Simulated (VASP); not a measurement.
# PbAu3 (Fm-3m) in VASP: single point with PBEsol

Aim: the single point of PbAu3 with PBEsol.

All numbers are computed with VASP 6.6.1; they aren't measurements. Logs are shortened: lines on timing, memory, paths and dates and some standing lists are left out, and cuts for length are marked.

## Step 1: The cell of the first run

It takes space group Fm-3m (No. 225, cubic). The conventional cell has a = 6.964 Å, b = 6.964 Å, c = 6.964 Å, α = 90.00°, β = 90.00°, γ = 90.00°. Pb (site symmetry m-3m) has 14 Au at 3.02 to 3.48 Å within 4.0 Å. Within 4.0 Å of Au (site symmetry -43m) lie 4 Pb at 3.02 Å and 10 Au at 3.02 to 3.48 Å. Au (site symmetry m-3m) has 8 Au at 3.02 Å and 6 Pb at 3.48 Å within 4.0 Å.

## Step 2: Single point, PBEsol

INCAR

```
PREC = Accurate
ENCUT = 520
EDIFF = 1E-6
ISMEAR = -1
SIGMA = 0.1
LREAL = F
LASPH = T
NELM = 80
ALGO = Normal
ISIF = 2
LWAVE = F
LCHARG = T
GGA = PS
LELF = T
LVHAR = T
NBANDS = 32
```

KPOINTS

```
regular mesh
0
Gamma
  6 6 6
```

POSCAR

```
PbAu3
1.0
    0.0000000000      3.4819960000      3.4819960000
    3.4819960000      0.0000000000      3.4819960000
    3.4819960000      3.4819960000      0.0000000000
Pb Au
1 3
Direct
    0.5000000000      0.5000000000      0.5000000000
    0.7500000000      0.7500000000      0.7500000000
    0.2500000000      0.2500000000      0.2500000000
    0.0000000000      0.0000000000      0.0000000000
```

Potentials or basis: VASP PAW PBE potentials, release 64 (Pb_d, Au).

On the command line:

```console
> cat potpaw_PBE.64/Pb_d/POTCAR potpaw_PBE.64/Au/POTCAR > POTCAR
> mpirun -np 1 vasp_std > vasp.out
```

OUTCAR:

```text
PREC = Accurate
   ENCUT = 520
   EDIFF = 1E-6
   ISMEAR = -1
   LREAL = F
   LASPH = T
   NELM = 80
   ISIF = 2
   GGA = PS

 ion  position               nearest neighbor table
   1  0.500  0.500  0.500-   3 3.02   3 3.02   3 3.02   2 3.02   3 3.02   2 3.02   2 3.02   2 3.02
                             4 3.48   4 3.48   4 3.48   4 3.48   4 3.48   4 3.48
   2  0.750  0.750  0.750-   1 3.02   1 3.02   1 3.02   1 3.02   4 3.02   4 3.02   4 3.02   4 3.02
                             3 3.48   3 3.48   3 3.48   3 3.48   3 3.48   3 3.48
   3  0.250  0.250  0.250-   4 3.02   4 3.02   4 3.02   1 3.02   4 3.02   1 3.02   1 3.02   1 3.02
                             2 3.48   2 3.48   2 3.48   2 3.48   2 3.48   2 3.48
   4  0.000  0.000  0.000-   2 3.02   2 3.02   2 3.02   2 3.02   3 3.02   3 3.02   3 3.02   3 3.02
                             1 3.48   1 3.48   1 3.48   1 3.48   1 3.48   1 3.48

  LATTYP: Found a face centered cubic cell.
 ALAT       =     6.9639920000

  Lattice vectors:

 A1 = (   0.0000000000,   3.4819960000,   3.4819960000)
 A2 = (   3.4819960000,   0.0000000000,   3.4819960000)
 A3 = (   3.4819960000,   3.4819960000,   0.0000000000)

Analysis of symmetry for initial positions (statically):
=====================================================================
 Subroutine PRICEL returns:
 Original cell was already a primitive cell.

 Routine SETGRP: Setting up the symmetry group for a
 face centered cubic supercell.

 Subroutine GETGRP returns: Found 48 space group operations
 (whereof 48 operations were pure point group operations)
 out of a pool of 48 trial point group operations.

The static configuration has the point symmetry O_h .

Analysis of symmetry for dynamics (positions and initial velocities):
=====================================================================
 Subroutine PRICEL returns:
 Original cell was already a primitive cell.

 Routine SETGRP: Setting up the symmetry group for a
 face centered cubic supercell.

 Subroutine GETGRP returns: Found 48 space group operations
 (whereof 48 operations were pure point group operations)
 out of a pool of 48 trial point group operations.

The dynamic configuration has the point symmetry O_h .

 Subroutine INISYM returns: Found 48 space group operations
 (whereof 48 operations are pure point group operations),
 and found     1 'primitive' translations

----------------------------------------------------------------------------------------

                                     Primitive cell

  volume of cell :      84.4335

  direct lattice vectors                    reciprocal lattice vectors
     0.000000000  3.481996000  3.481996000    -0.143595800  0.143595800  0.143595800
     3.481996000  0.000000000  3.481996000     0.143595800 -0.143595800  0.143595800
     3.481996000  3.481996000  0.000000000     0.143595800  0.143595800 -0.143595800

  length of vectors
     4.924285967  4.924285967  4.924285967     0.248715221  0.248715221  0.248715221

  position of ions in fractional coordinates (direct lattice)
     0.500000000  0.500000000  0.500000000
     0.750000000  0.750000000  0.750000000
     0.250000000  0.250000000  0.250000000
     0.000000000  0.000000000  0.000000000

  ion indices of the primitive-cell ions
   primitive index   ion index
                 1           1
                 2           2
                 3           3
                 4           4

----------------------------------------------------------------------------------------

 KPOINTS: regular mesh

Automatic generation of k-mesh.
 Grid dimensions read from file:
 generate k-points for:    6    6    6

 Generating k-lattice:

  Cartesian coordinates                     Fractional coordinates (reciprocal lattice)
    -0.023932633  0.023932633  0.023932633     0.166666667  0.000000000  0.000000000
     0.023932633 -0.023932633  0.023932633     0.000000000  0.166666667  0.000000000
     0.023932633  0.023932633 -0.023932633     0.000000000  0.000000000  0.166666667

  Length of vectors
     0.041452537  0.041452537  0.041452537

  Shift w.r.t. Gamma in fractional coordinates (k-lattice)
     0.000000000  0.000000000  0.000000000

 Subroutine IBZKPT returns following result:
 ===========================================

 Found     16 irreducible k-points:

 Following reciprocal coordinates:
            Coordinates               Weight
  0.000000  0.000000  0.000000      1.000000
  0.166667  0.000000  0.000000      8.000000
  0.333333  0.000000  0.000000      8.000000
  0.500000  0.000000  0.000000      4.000000
  0.166667  0.166667  0.000000      6.000000
  0.333333  0.166667  0.000000     24.000000
[... 8 lines left out ...]
 -0.333333  0.333333  0.166667     24.000000
 -0.333333  0.500000  0.166667     12.000000
   k-points           NKPTS =     16   k-points in BZ     NKDIM =     16   number of bands    NBANDS=     32
   number of dos      NEDOS =    301   number of ions     NIONS =      4
   total plane-waves  NPLWV =  64000
   dimension x,y,z NGX =    40 NGY =   40 NGZ =   40
   dimension x,y,z NGXF=    80 NGYF=   80 NGZF=   80
   ions per type =               1   3
   NGX,Y,Z   is equivalent  to a cutoff of  13.50, 13.50, 13.50 a.u.
   NGXF,Y,Z  is equivalent  to a cutoff of  27.01, 27.01, 27.01 a.u.
 SYSTEM =  unknown system
   PREC   = accura    normal or accurate (medium, high low for compatibility)
   ISTART =      0    job   : 0-new  1-cont  2-samecut
   ICHARG =      2    charge: 1-file 2-atom 10-const
   ISPIN  =      1    spin polarized calculation?
   LNONCOLLINEAR =      F non collinear calculations
   LSORBIT =      F    spin-orbit coupling
   LASPH  =      T    aspherical Exc in radial PAW
   ENCUT  =  520.0 eV  38.22 Ry    6.18 a.u.   9.16  9.16  9.16*2*pi/ulx,y,z
   NELM   =     80;   NELMIN=  2; NELMDL= -5     # of ELM steps
   EDIFF  = 0.1E-05   stopping-criterion for ELM
   LREAL  =      F    real-space projection
[... 7 lines left out ...]
   TEBEG  =    0.0;   TEEND  =   0.0 temperature during run
   PSTRESS=    0.0 pullay stress
   NELECT =      47.0000    total number of electrons
   NUPDOWN=      -1.0000    fix difference up-down
   EMIN   =  10.00;   EMAX   =-10.00  energy-range for DOS
   EFERMI =   0.00;   METHOD = LEGACY
   ISMEAR =    -1;   SIGMA  =   0.10  broadening in eV -4-tet -1-fermi 0-gaus
   EFERMI_NEDOS =   21; number of points for ismear=-14 and -15
   IALGO  =     38    algorithm
   IMIX   =      4    mixing-type and parameters
     AMIX     =   0.40;   BMIX     =  1.00
     AMIX_MAG =   1.60;   BMIX_MAG =  1.00
  volume/ion in A,a.u.               =      21.11       142.45
  Fermi-wavevector in a.u.,A,eV,Ry     =   1.346695  2.544884 24.675348  1.813587
  Thomas-Fermi vector in A             =   2.474506
   LORBIT       =      0    0 simple, 1 ext, 2 COOP (PROOUT), +10 PAW based schemes
   GGA     = PS    functional components
   LHFCALC =     F    Hartree Fock is set to
   AEXX    =    0.0000 exact exchange contribution
   IVDW    =     0    specifies the selected vdW correction
   LEPSILON=     F    determine dielectric tensor
   LRPA    =     F    only Hartree local field effects (RPA)
 non-spin polarized calculation
  energy-cutoff  :      520.00
  volume of cell :       84.43
 maximum number of plane-waves:      2301
 NGX is ok and might be reduce to    40
   NGX = 19   NGY = 19   NGZ = 19

 number of electron      47.0000001 magnetization

 Free energy of the ion-electron system (eV)
  ---------------------------------------------------
  ext. energy  EPLUGINS =         0.00000000
  ---------------------------------------------------
  free energy    TOTEN  =       -15.42973986 eV

  energy without entropy =      -15.39894395  energy(sigma->0) =      -15.41434191

 E-fermi :   7.9392     XC(G=0): -11.7936

 val. band max:        7.7635536721   @ k =   0.3333   0.3333   0.0000
 cond. band min:       8.0164396171   @ k =   0.5000   0.3333   0.0000
 fundamental gap:      0.2528859450
 Fermi energy:         7.9392178331

 k-point     1 :       0.0000    0.0000    0.0000
  band No.  band energies     occupation
      1      -8.8798      2.00000
      2      -8.8798      2.00000
      3      -8.8798      2.00000
      4      -8.8396      2.00000
      5      -8.8396      2.00000
      6      -2.8152      2.00000
[... 24 lines left out ...]
     31      13.0981      0.00000
     32      13.0981      0.00000

 k-point     2 :       0.1667    0.0000    0.0000
  band No.  band energies     occupation
      1      -8.8819      2.00000
      2      -8.8787      2.00000
      3      -8.8787      2.00000
      4      -8.8379      2.00000
      5      -8.8379      2.00000
      6      -2.5670      2.00000
[... 24 lines left out ...]
     31      13.8613      0.00000
     32      14.5057      0.00000

 k-point     3 :       0.3333    0.0000    0.0000
  band No.  band energies     occupation
      1      -8.8864      2.00000
      2      -8.8767      2.00000
      3      -8.8767      2.00000
      4      -8.8342      2.00000
      5      -8.8342      2.00000
      6      -1.9379      2.00000
[... 24 lines left out ...]
     31      15.4651      0.00000
     32      17.6703      0.00000

 k-point     4 :       0.5000    0.0000    0.0000
  band No.  band energies     occupation
      1      -8.8886      2.00000
      2      -8.8758      2.00000
      3      -8.8758      2.00000
      4      -8.8324      2.00000
      5      -8.8324      2.00000
      6      -1.4863      2.00000
[... 24 lines left out ...]
     31      17.5208      0.00000
     32      17.5218      0.00000

 k-point     5 :       0.1667    0.1667    0.0000
  band No.  band energies     occupation
      1      -8.8847      2.00000
      2      -8.8773      2.00000
      3      -8.8773      2.00000
      4      -8.8390      2.00000
      5      -8.8363      2.00000
      6      -2.4869      2.00000
[... 304 lines left out ...]
     31      17.6664      0.00000
     32      17.6664      0.00000

 k-point    14 :       0.5000    0.3333    0.1667
  band No.  band energies     occupation
      1      -8.8893      2.00000
      2      -8.8777      2.00000
      3      -8.8732      2.00000
      4      -8.8382      2.00000
      5      -8.8303      2.00000
      6      -1.5458      2.00000
[... 24 lines left out ...]
     31      15.9904      0.00000
     32      17.2669      0.00000

 k-point    15 :      -0.3333    0.3333    0.1667
  band No.  band energies     occupation
      1      -8.8856      2.00000
      2      -8.8828      2.00000
      3      -8.8720      2.00000
      4      -8.8380      2.00000
      5      -8.8295      2.00000
      6      -1.2917      2.00000
[... 24 lines left out ...]
     31      17.3257      0.00000
     32      17.5791      0.00000

 k-point    16 :      -0.3333    0.5000    0.1667
  band No.  band energies     occupation
      1      -8.8924      2.00000
      2      -8.8777      2.00000
      3      -8.8703      2.00000
      4      -8.8411      2.00000
      5      -8.8277      2.00000
      6      -1.2275      2.00000
[... 24 lines left out ...]
     31      17.7473      0.00000
     32      17.8637      0.00000

------------------------ aborting loop because EDIFF is reached ----------------------------------------

  FORCE on cell =-STRESS in cart. coord.  units (eV):
  Direction    XX          YY          ZZ          XY          YZ          ZX
  --------------------------------------------------------------------------------------
  -------------------------------------------------------------------------------------
  Total       -3.4705263     -3.4705263     -3.4705263     -0.0000000     -0.0000000      0.0000000
  in kB      -65.8553594    -65.8553594    -65.8553594     -0.0000000     -0.0000000      0.0000000
  external PRESSURE =     -65.8553594 kB  Pullay stress =       0.0000000 kB

 VOLUME and BASIS-vectors are now :
 -----------------------------------------------------------------------------
  energy-cutoff  :      520.00
  volume of cell :       84.43
      direct lattice vectors                 reciprocal lattice vectors
     0.000000000  3.481996000  3.481996000    -0.143595800  0.143595800  0.143595800
     3.481996000  0.000000000  3.481996000     0.143595800 -0.143595800  0.143595800
     3.481996000  3.481996000  0.000000000     0.143595800  0.143595800 -0.143595800

 POSITION                                       TOTAL-FORCE (eV/Angst)
 -----------------------------------------------------------------------------------
      3.48200      3.48200      3.48200         0.000000     -0.000000     -0.000000
      5.22299      5.22299      5.22299         0.000000      0.000000     -0.000000
      1.74100      1.74100      1.74100        -0.000000     -0.000000      0.000000
      0.00000      0.00000      0.00000         0.000000     -0.000000     -0.000000
 -----------------------------------------------------------------------------------
    total drift:                               -0.000000      0.000000      0.000000

  FREE ENERGIE OF THE ION-ELECTRON SYSTEM (eV)
  ---------------------------------------------------
  free  energy   TOTEN  =       -15.4297398648 eV

  energy  without entropy=      -15.3989439486  energy(sigma->0) =      -15.41434191
```

Wall time 61 s (1 thread of Intel Xeon 6975P-C, shared host); peak memory 0.25 GiB.

What came out:

- Free energy: -15.4297 eV
- Pressure: -6.6 GPa

Levels at points of the mesh, in eV from the Fermi level:
| k point | band 20 | band 21 | band 22 | band 23 | band 24 | band 25 | band 26 | band 27 |
| --- | --- | --- | --- | --- | --- | --- | --- | --- |
| (0.00, 0.00, 0.00) | -3.03 | -3.03 | -2.58 | 1.17 | 2.52 | 2.52 | 2.52 | 4.18 |
| (0.50, 0.00, 0.00) | -2.95 | -2.95 | -2.59 | -1.02 | 1.88 | 2.04 | 2.04 | 3.05 |
| (0.50, 0.50, 0.00) | -2.67 | -2.67 | -2.65 | -2.02 | -2.02 | -0.29 | 0.64 | 7.22 |

Caveat: the PAW data sets were made with another functional, which shifts forces and pressure a little; spin-orbit coupling is left out, which moves the levels of the heavy elements.
